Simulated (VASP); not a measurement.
# MgCdS₂: relaxed cell and band gap, by functional

MgCdS₂, P4/mmm (no. 123), 4 atoms in the cell.

| Functional | Volume (Å³/atom) | Change from the starting volume (fraction) | Gap, path and mesh (eV) | Time (s) |
|---|---|---|---|---|
| LDA | 18.14 | -0.071 | 0.00 | 316 |
| LDA (PW92) | 18.13 | -0.071 | 0.00 | 271 |
| LDA (VWN5) | 18.09 | -0.073 | 0.00 | 297 |
| LDA (Hedin-Lundqvist) | 18.15 | -0.070 | 0.00 | 317 |
| LDA (Wigner) | 18.69 | -0.042 | 0.00 | 255 |
| PBEsol | 18.76 | -0.039 | 0.08 | 235 |

Limits: Spin-orbit coupling is left out, and with elements this heavy it changes the gap; rows 1, 2, 3, 4, 5: A zero gap at this level doesn't show that the crystal is a metal.

## Input of the first row

INCAR.step1:
```
PREC = Accurate
ENCUT = 600
EDIFF = 1E-7
ISMEAR = 0
SIGMA = 0.02
LREAL = F
LASPH = T
GGA_COMPAT = F
ALGO = Normal
NELM = 150
ISIF = 3
LWAVE = F
LCHARG = F
GGA = CA
IBRION = 2
EDIFFG = -0.005
NSW = 60
KPAR = 2
```

INCAR.step2, as INCAR.step1 but for:
```
- NSW = 60
+ NSW = 40
```

INCAR.step3, as INCAR.step2 but for:
```
- ISIF = 3
- IBRION = 2
- EDIFFG = -0.005
- NSW = 40
+ ISIF = 2
+ NBANDS = 21
```

KPOINTS:
```
k-points
0
Gamma
  6 6 4
```

KPOINTS_OPT:
```
path GXMGZRAZ,XR,MA
8
line-mode
reciprocal
 0.0000000000  0.0000000000  0.0000000000  G
 0.0000000000  0.5000000000  0.0000000000  X

 0.0000000000  0.5000000000  0.0000000000  X
 0.5000000000  0.5000000000  0.0000000000  M

 0.5000000000  0.5000000000  0.0000000000  M
 0.0000000000  0.0000000000  0.0000000000  G

 0.0000000000  0.0000000000  0.0000000000  G
 0.0000000000  0.0000000000  0.5000000000  Z

 0.0000000000  0.0000000000  0.5000000000  Z
 0.0000000000  0.5000000000  0.5000000000  R

 0.0000000000  0.5000000000  0.5000000000  R
 0.5000000000  0.5000000000  0.5000000000  A

 0.5000000000  0.5000000000  0.5000000000  A
 0.0000000000  0.0000000000  0.5000000000  Z

 0.0000000000  0.5000000000  0.0000000000  X
 0.0000000000  0.5000000000  0.5000000000  R

 0.5000000000  0.5000000000  0.0000000000  M
 0.5000000000  0.5000000000  0.5000000000  A
```

POSCAR.step1:
```
MgCdS2
1.0
    3.8076760000      0.0000000000      0.0000000000
    0.0000000000      3.8076760000      0.0000000000
    0.0000000000      0.0000000000      5.3857040000
Cd S Mg
1 2 1
Direct
    0.0000000000      0.0000000000      0.0000000000
    0.5000000000      0.5000000000      0.0000000000
    0.0000000000      0.0000000000      0.5000000000
    0.5000000000      0.5000000000      0.5000000000
```

Commands (each step's output is kept before the next begins):
```
cat potpaw_LDA.64/Cd/POTCAR potpaw_LDA.64/S/POTCAR potpaw_LDA.64/Mg/POTCAR > POTCAR
cp INCAR.step1 INCAR
cp POSCAR.step1 POSCAR
mpirun -np 2 vasp_std > vasp.out
cp CONTCAR POSCAR
rm WAVECAR CHG
cp INCAR.step2 INCAR
mpirun -np 2 vasp_std > vasp.out
cp CONTCAR POSCAR
rm WAVECAR CHG
cp INCAR.step3 INCAR
mpirun -np 2 vasp_std > vasp.out
```

Changes of the last row against the first:
```
(all steps)
- GGA = CA
+ GGA = PS
- cat potpaw_LDA.64/Cd/POTCAR potpaw_LDA.64/S/POTCAR potpaw_LDA.64/Mg/POTCAR > POTCAR
+ cat potpaw_PBE.64/Cd/POTCAR potpaw_PBE.64/S/POTCAR potpaw_PBE.64/Mg/POTCAR > POTCAR
```

VASP 6.6.1 took 316 s on 2 cores (Intel Xeon Platinum 8175M @ 2.50GHz (Skylake/Cascade Lake)), a shared host.
